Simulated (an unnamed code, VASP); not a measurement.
# SnS2 (Berndtite-2T): VASP beside the unnamed code, part 2 of 2

One calculation is typed for both programs; each brings its own data sets and cutoff. How far apart do they land?

VASP 6.6.1 and the unnamed code.

So far: Set-up; the unnamed code: band structure, PBE0; VASP: band structure, PBE0.

The database entry behind the starting cell differs from later determinations by our own check (c about 0.5 % short), so it need not match the best structure at ambient conditions.

## Step 4: Side by side

Known differences besides the potentials themselves: exact exchange at q = 0 is treated differently, which shows on coarse meshes; VASP keeps PBE cores, the unnamed code makes them for the functional; the cutoff is 420 eV in the unnamed code and 400 eV in VASP; VASP takes a coarser grid for exact exchange (PRECFOCK = Fast). Total energies have different zeros and are not compared.

Compared:

| quantity | unnamed code | VASP | difference |
| --- | --- | --- | --- |
| gap over the path points (eV) | 3.007 | 3.016 | -0.009 |

Forces (eV/Å; atoms numbered as in POSCAR):

| atom | unnamed code x, y, z | VASP x, y, z |
| --- | --- | --- |
| Sn1 | 0.000, 0.000, 0.000 | 0.000, 0.000, 0.000 |
| S2 | 0.000, 0.000, -0.299 | 0.000, 0.000, -0.307 |
| S3 | 0.000, 0.000, 0.299 | 0.000, 0.000, 0.307 |

Levels at points of the path, from each program's valence-band top (eV; 4 filled, then empty):

| k (reciprocal lattice) | unnamed code | VASP |
| --- | --- | --- |
| 0.000 0.000 0.000 | -0.71 -0.37 -0.37 -0.02 3.63 5.32 7.29 | -0.72 -0.39 -0.39 -0.02 3.68 5.37 7.31 |
| 0.400 0.000 0.000 | -3.15 -2.69 -0.83 -0.26 3.44 6.32 7.80 | -3.15 -2.70 -0.83 -0.27 3.46 6.35 7.81 |
| 0.400 0.200 0.000 | -3.66 -3.05 -1.49 -1.23 3.74 8.10 8.17 | -3.65 -3.05 -1.48 -1.25 3.73 8.11 8.18 |
| 0.200 0.200 0.000 | -3.82 -1.84 -1.56 -0.37 4.28 7.94 8.09 | -3.81 -1.83 -1.55 -0.38 4.27 7.96 8.11 |
| 0.067 0.067 0.000 | -1.54 -0.53 -0.37 0.00 4.37 6.07 6.89 | -1.53 -0.53 -0.37 0.00 4.38 6.09 6.90 |
| 0.000 0.000 0.100 | -0.72 -0.35 -0.35 -0.24 3.79 5.33 7.25 | -0.74 -0.37 -0.37 -0.24 3.84 5.38 7.28 |
| 0.000 0.000 0.500 | -0.81 -0.81 -0.22 -0.22 4.87 5.42 6.99 | -0.82 -0.82 -0.24 -0.24 4.93 5.46 7.00 |
| 0.400 0.000 0.500 | -2.51 -2.02 -0.97 -0.64 3.24 6.52 7.59 | -2.52 -2.03 -0.96 -0.65 3.25 6.55 7.60 |
| 0.400 0.200 0.500 | -4.06 -3.14 -0.56 -0.39 4.33 7.05 7.56 | -4.04 -3.13 -0.56 -0.40 4.32 7.06 7.57 |
| 0.200 0.200 0.500 | -3.31 -2.33 -0.80 -0.74 4.47 7.17 8.22 | -3.31 -2.32 -0.80 -0.74 4.46 7.17 8.24 |

The forces differ by 4.2 meV/Å r.m.s., which is 2.9 % of the r.m.s. force of 0.14 eV/Å (both taken over all components). Among the levels compared at these points, filled levels agree within 18 meV and empty ones within 60 meV.

## Step 5: unnamed code: band structure, HSE06, spin-orbit coupling

The same path points are solved in both programs, so levels can be compared one by one.

File input.yaml:

```yaml
crystal:
  lattice:
    - [3.639, 0.0, 0.0]
    - [-1.8195, 3.1514664444, 0.0]
    - [0.0, 0.0, 5.868]
  atoms:
    - { symbol: Sn, position: [0.0, 0.0, 0.0] }
    - { symbol: S, position: [0.3333333333, 0.6666666667, 0.25] }
    - { symbol: S, position: [0.6666666667, 0.3333333333, 0.75] }
hamiltonian:
  xc: { exchange: pbe, correlation: pbe, exx: { coeff: 0.25, omega: 0.2 } }
  pseudopotentials: { kind: paw_fr }
magnetization:
  noncollinear: true
  spin_orbit: true
kpoints:
  mp_grid: { grid: [4, 4, 3] }
  band_path:
    path:
      - [0.0, 0.0, 0.0]
      - [0.4, 0.0, 0.0]
      - [0.4, 0.2, 0.0]
      - [0.2, 0.2, 0.0]
      - [0.06667, 0.06667, 0.0]
      - [0.0, 0.0, 0.1]
      - [0.0, 0.0, 0.5]
      - [0.4, 0.0, 0.5]
      - [0.4, 0.2, 0.5]
      - [0.2, 0.2, 0.5]
      - [0.5, 0.0, 0.4]
      - [0.5, 0.0, 0.3]
      - [0.33333, 0.33333, 0.0]
      - [0.33333, 0.33333, 0.5]
    npoints: 1
scf:
  occupations: { method: gaussian, width: 0.02 }
  n_extra_bands: 14
output:
  forces: true
  stress: true
  eigenvalues: true
```

Launch:

```
$ dft run input.yaml --threads 4 --pin off --max-ram 9216MiB --backend cpu --events-out ev --progress --plain --runs-dir out
```

Numbers of over 12 decimals in the logs are rounded to 6 here.

Log:

```text
[...]
non-collinear run that drives no moment, with spin-orbit: no starting moment large enough to seed its density (crystal.atoms[].spin), no starting occupations that ask for one, no magnetisation constraint and no magnetic field, so the semilocal B_xc is pinned to zero
Crystal: 3 atoms, lattice volume = 67.295 Å³
[...]
k-point 0: bands = [... 22 lower, 5.6917, 5.6917, 6.0207, 6.0207, 8.9977, 8.9977, 10.6300, 10.6300, ... 10 higher]
  k-point 1: bands = [... 22 lower, 5.7530, 5.7530, 5.8085, 5.8085, 9.9602, 9.9602, 10.6965, 10.6965, ... 10 higher]
  k-point 2: bands = [... 22 lower, 5.8036, 5.8036, 5.9128, 5.9128, 9.6346, 9.6346, 11.7841, 11.7841, ... 10 higher]
  k-point 8: bands = [... 22 lower, 4.8556, 4.8556, 5.6941, 5.6941, 9.7833, 9.7833, 12.3915, 12.3915, ... 10 higher]
[key lines of the parts left out:]
Magnetization: |M| = 0.0000 μB,  M = (+0.0000, +0.0000, +0.0000) μB
Free energy (F): -7832.471601 eV
Fermi energy:    7.188350 eV
P = ⅓ Tr σ = 1.2883 GPa (12.883 kbar)
```

The job ended after 2.1 min (4 threads of Arm Neoverse V2, shared host; peak memory 1.4 GiB; 7.6 min of CPU time).

## Step 6: VASP: band structure, HSE06, spin-orbit coupling

The same cell, functional, mesh and smearing now go to VASP, with its own data sets and cutoff.

The run reads the wave functions of an earlier VASP run, which isn't shown here.

File INCAR:

```
SYSTEM = SnS2
PREC = Accurate
ENCUT = 400
EDIFF = 1E-06
NELM = 100
ISMEAR = 0
SIGMA = 0.02
LREAL = .FALSE.
ALGO = Normal
LHFCALC = .TRUE.
AEXX = 0.25
GGA = PE
HFSCREEN = 0.2
LASPH = .TRUE.
LNONCOLLINEAR = .TRUE.
MAGMOM = 0 0 0 0 0 0 0 0 0
NBANDS = 38
GGA_COMPAT = .FALSE.
LSORBIT = .TRUE.
PRECFOCK = Fast
LORBIT = 11
LWAVE = .FALSE.
LCHARG = .FALSE.
KPAR = 4
```

File POSCAR:

```
SnS2
1.0
    3.6390000000      0.0000000000      0.0000000000
   -1.8195000000      3.1514664444      0.0000000000
    0.0000000000      0.0000000000      5.8680000000
Sn S
1 2
Direct
    0.0000000000      0.0000000000      0.0000000000
    0.3333333333      0.6666666667      0.2500000000
    0.6666666667      0.3333333333      0.7500000000
```

File KPOINTS:

```
Automatic mesh
0
Gamma
4 4 3
0 0 0
```

File KPOINTS_OPT:

```
Line mode
6
Line-mode
Reciprocal
  0.00000000   0.00000000   0.00000000 GAMMA
  0.50000000   0.00000000   0.00000000 M

  0.50000000   0.00000000   0.00000000 M
  0.33333333   0.33333333   0.00000000 K

  0.33333333   0.33333333   0.00000000 K
  0.00000000   0.00000000   0.00000000 GAMMA

  0.00000000   0.00000000   0.00000000 GAMMA
  0.00000000   0.00000000   0.50000000 A

  0.00000000   0.00000000   0.50000000 A
  0.50000000   0.00000000   0.50000000 L

  0.50000000   0.00000000   0.50000000 L
  0.33333333   0.33333333   0.50000000 H

  0.33333333   0.33333333   0.50000000 H
  0.00000000   0.00000000   0.50000000 A

  0.50000000   0.00000000   0.50000000 L
  0.50000000   0.00000000   0.00000000 M

  0.33333333   0.33333333   0.00000000 K
  0.33333333   0.33333333   0.50000000 H
```

Potentials, in the order of the species: Sn_d and S (PBE family, release 64).

Launch:

```
$ mpirun -np 4 vasp_ncl
```

Log:

```text
[banner, memory and clock lines left out]
running    4 mpi-ranks, on    1 nodes
[...]
LDA part: xc-table for (Slater+PW92), standard interpolation
 found WAVECAR, reading the header
 POSCAR, INCAR and KPOINTS ok, starting setup
[...]
reading WAVECAR
 the WAVECAR file was read successfully
 initial charge from wavefunction
 entering main loop
       N       E                     dE             d eps       ncg     rms          rms(c)
DAV:   1    -0.161946209802E+02   -0.16195E+02   -0.42582E-01   790   0.607E+00    0.150E+00
DAV:   2    -0.162038958676E+02   -0.92749E-02   -0.44803E-02   736   0.130E+00    0.977E-01
DAV:   3    -0.162031862105E+02    0.70966E-03   -0.30363E-03  1054   0.439E-01    0.627E-01
DAV:   4    -0.162029536964E+02    0.23251E-03   -0.31668E-04   804   0.153E-01    0.361E-01
DAV:   5    -0.162028713591E+02    0.82337E-04   -0.60810E-05   848   0.759E-02    0.205E-01
DAV:   6    -0.162028434419E+02    0.27917E-04   -0.26235E-05   800   0.428E-02    0.114E-01
[...]
1 F= -.16202833E+02 E0= -.16202833E+02  d E =-.352397E-22  mag=     0.0000     0.0000     0.0000
 Start KPOINTS_OPT (optional k-point list driver)
k-point batch [1-9\54]
       N       E                     dE             ncg
DAV:   1     0.727015411240E+03   -0.35182E+04      750
DAV:   2    -0.144528938711E+04   -0.21723E+04      708
DAV:   3    -0.181971916467E+04   -0.37443E+03      794
DAV:   4    -0.184504425966E+04   -0.25325E+02      808
DAV:   5    -0.184586851988E+04   -0.82426E+00      984
DAV:   6    -0.184588974471E+04   -0.21225E-01     1000
DAV:   7    -0.184589030265E+04   -0.55794E-03     1010
DAV:   8    -0.184589031042E+04   -0.77650E-05      868
DAV:   9    -0.184589031054E+04   -0.12032E-06      564
[...]
k-point batch [46-54\54]
       N       E                     dE             ncg
DAV:   1     0.647217157917E+03   -0.67634E+04      722
DAV:   2    -0.153192308354E+04   -0.21791E+04      734
DAV:   3    -0.188849160091E+04   -0.35657E+03      758
DAV:   4    -0.190918922520E+04   -0.20698E+02      852
DAV:   5    -0.190985548757E+04   -0.66626E+00      962
DAV:   6    -0.190987500901E+04   -0.19521E-01      992
DAV:   7    -0.190987591971E+04   -0.91070E-03     1032
DAV:   8    -0.190987594115E+04   -0.21447E-04      834
DAV:   9    -0.190987594169E+04   -0.53492E-06      604
```

From OUTCAR (step 6):

```text
 POSITION                                       TOTAL-FORCE (eV/Angst)
 -----------------------------------------------------------------------------------
      0.00000      0.00000      0.00000         0.000000      0.000000      0.000000
     -0.00000      2.10098      1.46700         0.000000      0.000000     -0.294631
      1.81950      1.05049      4.40100         0.000000     -0.000000      0.294631
 -----------------------------------------------------------------------------------
    total drift:                                0.000000      0.000000      0.000001

  FREE ENERGIE OF THE ION-ELECTRON SYSTEM (eV)
  ---------------------------------------------------
  free  energy   TOTEN  =       -16.2028334652 eV

  energy  without entropy=      -16.2028334652  energy(sigma->0) =      -16.20283347

 magnetization (x)
# of ion       s       p       d       tot
------------------------------------------
    1        0.000  -0.000  -0.000  -0.000
    2        0.000  -0.000   0.000  -0.000
    3        0.000  -0.000   0.000  -0.000
--------------------------------------------------
tot          0.000  -0.000  -0.000  -0.000

 magnetization (y)
# of ion       s       p       d       tot
------------------------------------------
    1        0.000  -0.000   0.000  -0.000
    2        0.000   0.000   0.000   0.000
    3        0.000  -0.000   0.000  -0.000
--------------------------------------------------
tot          0.000  -0.000   0.000  -0.000

 magnetization (z)
# of ion       s       p       d       tot
------------------------------------------
    1        0.000  -0.000   0.000  -0.000
    2        0.000   0.000   0.000   0.000
    3        0.000   0.000   0.000   0.000
--------------------------------------------------
tot          0.000  -0.000   0.000  -0.000

[... 1 part as in an earlier step ...]

[... 2 further parts left out ...]
[key lines of the parts left out:]
E-fermi :   4.2910
```

## Step 7: Differences

What differs besides the data sets and the points named for the pairs above, as far as they apply: spin-orbit coupling enters by fully relativistic files in the unnamed code and inside the spheres in VASP. Total energies have different zeros and are not compared.

Both answers:

| quantity | unnamed code | VASP | difference |
| --- | --- | --- | --- |
| gap over the path points (eV) | 2.321 | 2.325 | -0.004 |

Forces (eV/Å; atoms numbered as in POSCAR):

| atom | unnamed code x, y, z | VASP x, y, z |
| --- | --- | --- |
| Sn1 | 0.000, 0.000, 0.000 | 0.000, 0.000, 0.000 |
| S2 | 0.000, 0.000, -0.284 | 0.000, 0.000, -0.295 |
| S3 | 0.000, 0.000, 0.284 | 0.000, 0.000, 0.295 |

Levels at points of the path, from each program's valence-band top (eV; 8 filled, then empty):

| k (reciprocal lattice) | unnamed code | VASP |
| --- | --- | --- |
| 0.000 0.000 0.000 | -0.62 -0.62 -0.40 -0.40 -0.34 -0.34 -0.02 -0.02 2.96 2.96 4.59 4.59 6.37 6.37 | -0.61 -0.61 -0.39 -0.39 -0.34 -0.34 -0.02 -0.02 2.99 2.99 4.62 4.62 6.40 6.40 |
| 0.400 0.000 0.000 | -3.12 -3.12 -2.67 -2.67 -0.83 -0.83 -0.26 -0.26 2.75 2.75 5.60 5.60 7.08 7.08 | -3.12 -3.12 -2.65 -2.65 -0.83 -0.83 -0.25 -0.25 2.76 2.76 5.62 5.62 7.10 7.10 |
| 0.400 0.200 0.000 | -3.64 -3.64 -3.02 -3.02 -1.48 -1.48 -1.21 -1.21 3.05 3.05 7.29 7.29 7.50 7.50 | -3.63 -3.63 -3.01 -3.01 -1.47 -1.47 -1.21 -1.21 3.05 3.05 7.33 7.33 7.52 7.52 |
| 0.200 0.200 0.000 | -3.77 -3.77 -1.84 -1.84 -1.56 -1.56 -0.37 -0.37 3.58 3.58 7.11 7.11 7.43 7.43 | -3.77 -3.77 -1.83 -1.83 -1.55 -1.55 -0.37 -0.37 3.58 3.58 7.14 7.14 7.46 7.46 |
| 0.067 0.067 0.000 | -1.53 -1.53 -0.54 -0.54 -0.38 -0.38 0.00 0.00 3.70 3.70 5.33 5.33 6.16 6.16 | -1.52 -1.52 -0.53 -0.53 -0.37 -0.37 0.00 0.00 3.72 3.72 5.35 5.35 6.18 6.18 |
| 0.000 0.000 0.100 | -0.64 -0.64 -0.38 -0.38 -0.33 -0.33 -0.23 -0.23 3.12 3.12 4.60 4.60 6.34 6.34 | -0.63 -0.63 -0.37 -0.37 -0.32 -0.32 -0.23 -0.23 3.15 3.15 4.63 4.63 6.37 6.37 |
| 0.000 0.000 0.500 | -0.88 -0.88 -0.72 -0.72 -0.25 -0.25 -0.20 -0.20 4.17 4.17 4.67 4.67 6.09 6.09 | -0.86 -0.86 -0.71 -0.71 -0.24 -0.24 -0.19 -0.19 4.20 4.20 4.70 4.70 6.12 6.12 |
| 0.400 0.000 0.500 | -2.51 -2.51 -1.99 -1.99 -0.96 -0.96 -0.62 -0.62 2.55 2.55 5.80 5.80 6.86 6.86 | -2.50 -2.50 -1.99 -1.99 -0.95 -0.95 -0.62 -0.62 2.55 2.55 5.83 5.83 6.88 6.88 |
| 0.400 0.200 0.500 | -4.03 -4.03 -3.10 -3.10 -0.57 -0.57 -0.40 -0.40 3.62 3.62 6.32 6.32 6.84 6.84 | -4.01 -4.01 -3.10 -3.10 -0.56 -0.56 -0.39 -0.39 3.62 3.62 6.34 6.34 6.86 6.86 |
| 0.200 0.200 0.500 | -3.29 -3.29 -2.31 -2.31 -0.81 -0.81 -0.74 -0.74 3.77 3.77 6.43 6.43 7.46 7.46 | -3.29 -3.29 -2.30 -2.30 -0.81 -0.81 -0.73 -0.73 3.77 3.77 6.45 6.45 7.49 7.49 |

The forces differ by 4.9 meV/Å r.m.s., which is 3.5 % of the r.m.s. force of 0.14 eV/Å (both taken over all components). Among the levels compared at these points, filled levels agree within 16 meV and empty ones within 34 meV.

## Step 8: Summary of results

```json
{
  "difference in gap over the path points (band structure, PBE0)": "-0.0090 eV",
  "difference in gap over the path points (band structure, HSE06, spin-orbit coupling)": "-0.0038 eV"
}
```

The difference in gap over the path points is -0.0090 eV (band structure, PBE0), within the 0.08 eV picked in this series as the mark of a large difference. How closely two codes agree says nothing of how well the functional describes the real material.

[Lines on the potential files, build, host, timing and source positions are cut from VASP's logs without a mark.]

[Logs are printed without paths, hosts, clocks, repeated set-up lines and the standing remarks that a program may print on its own settings, such as how far it seeks lower states.]

[Hosts, paths, dates, database ids (printed as entryN), source tags and the programs' standing remarks are cut or masked in the printed files.]
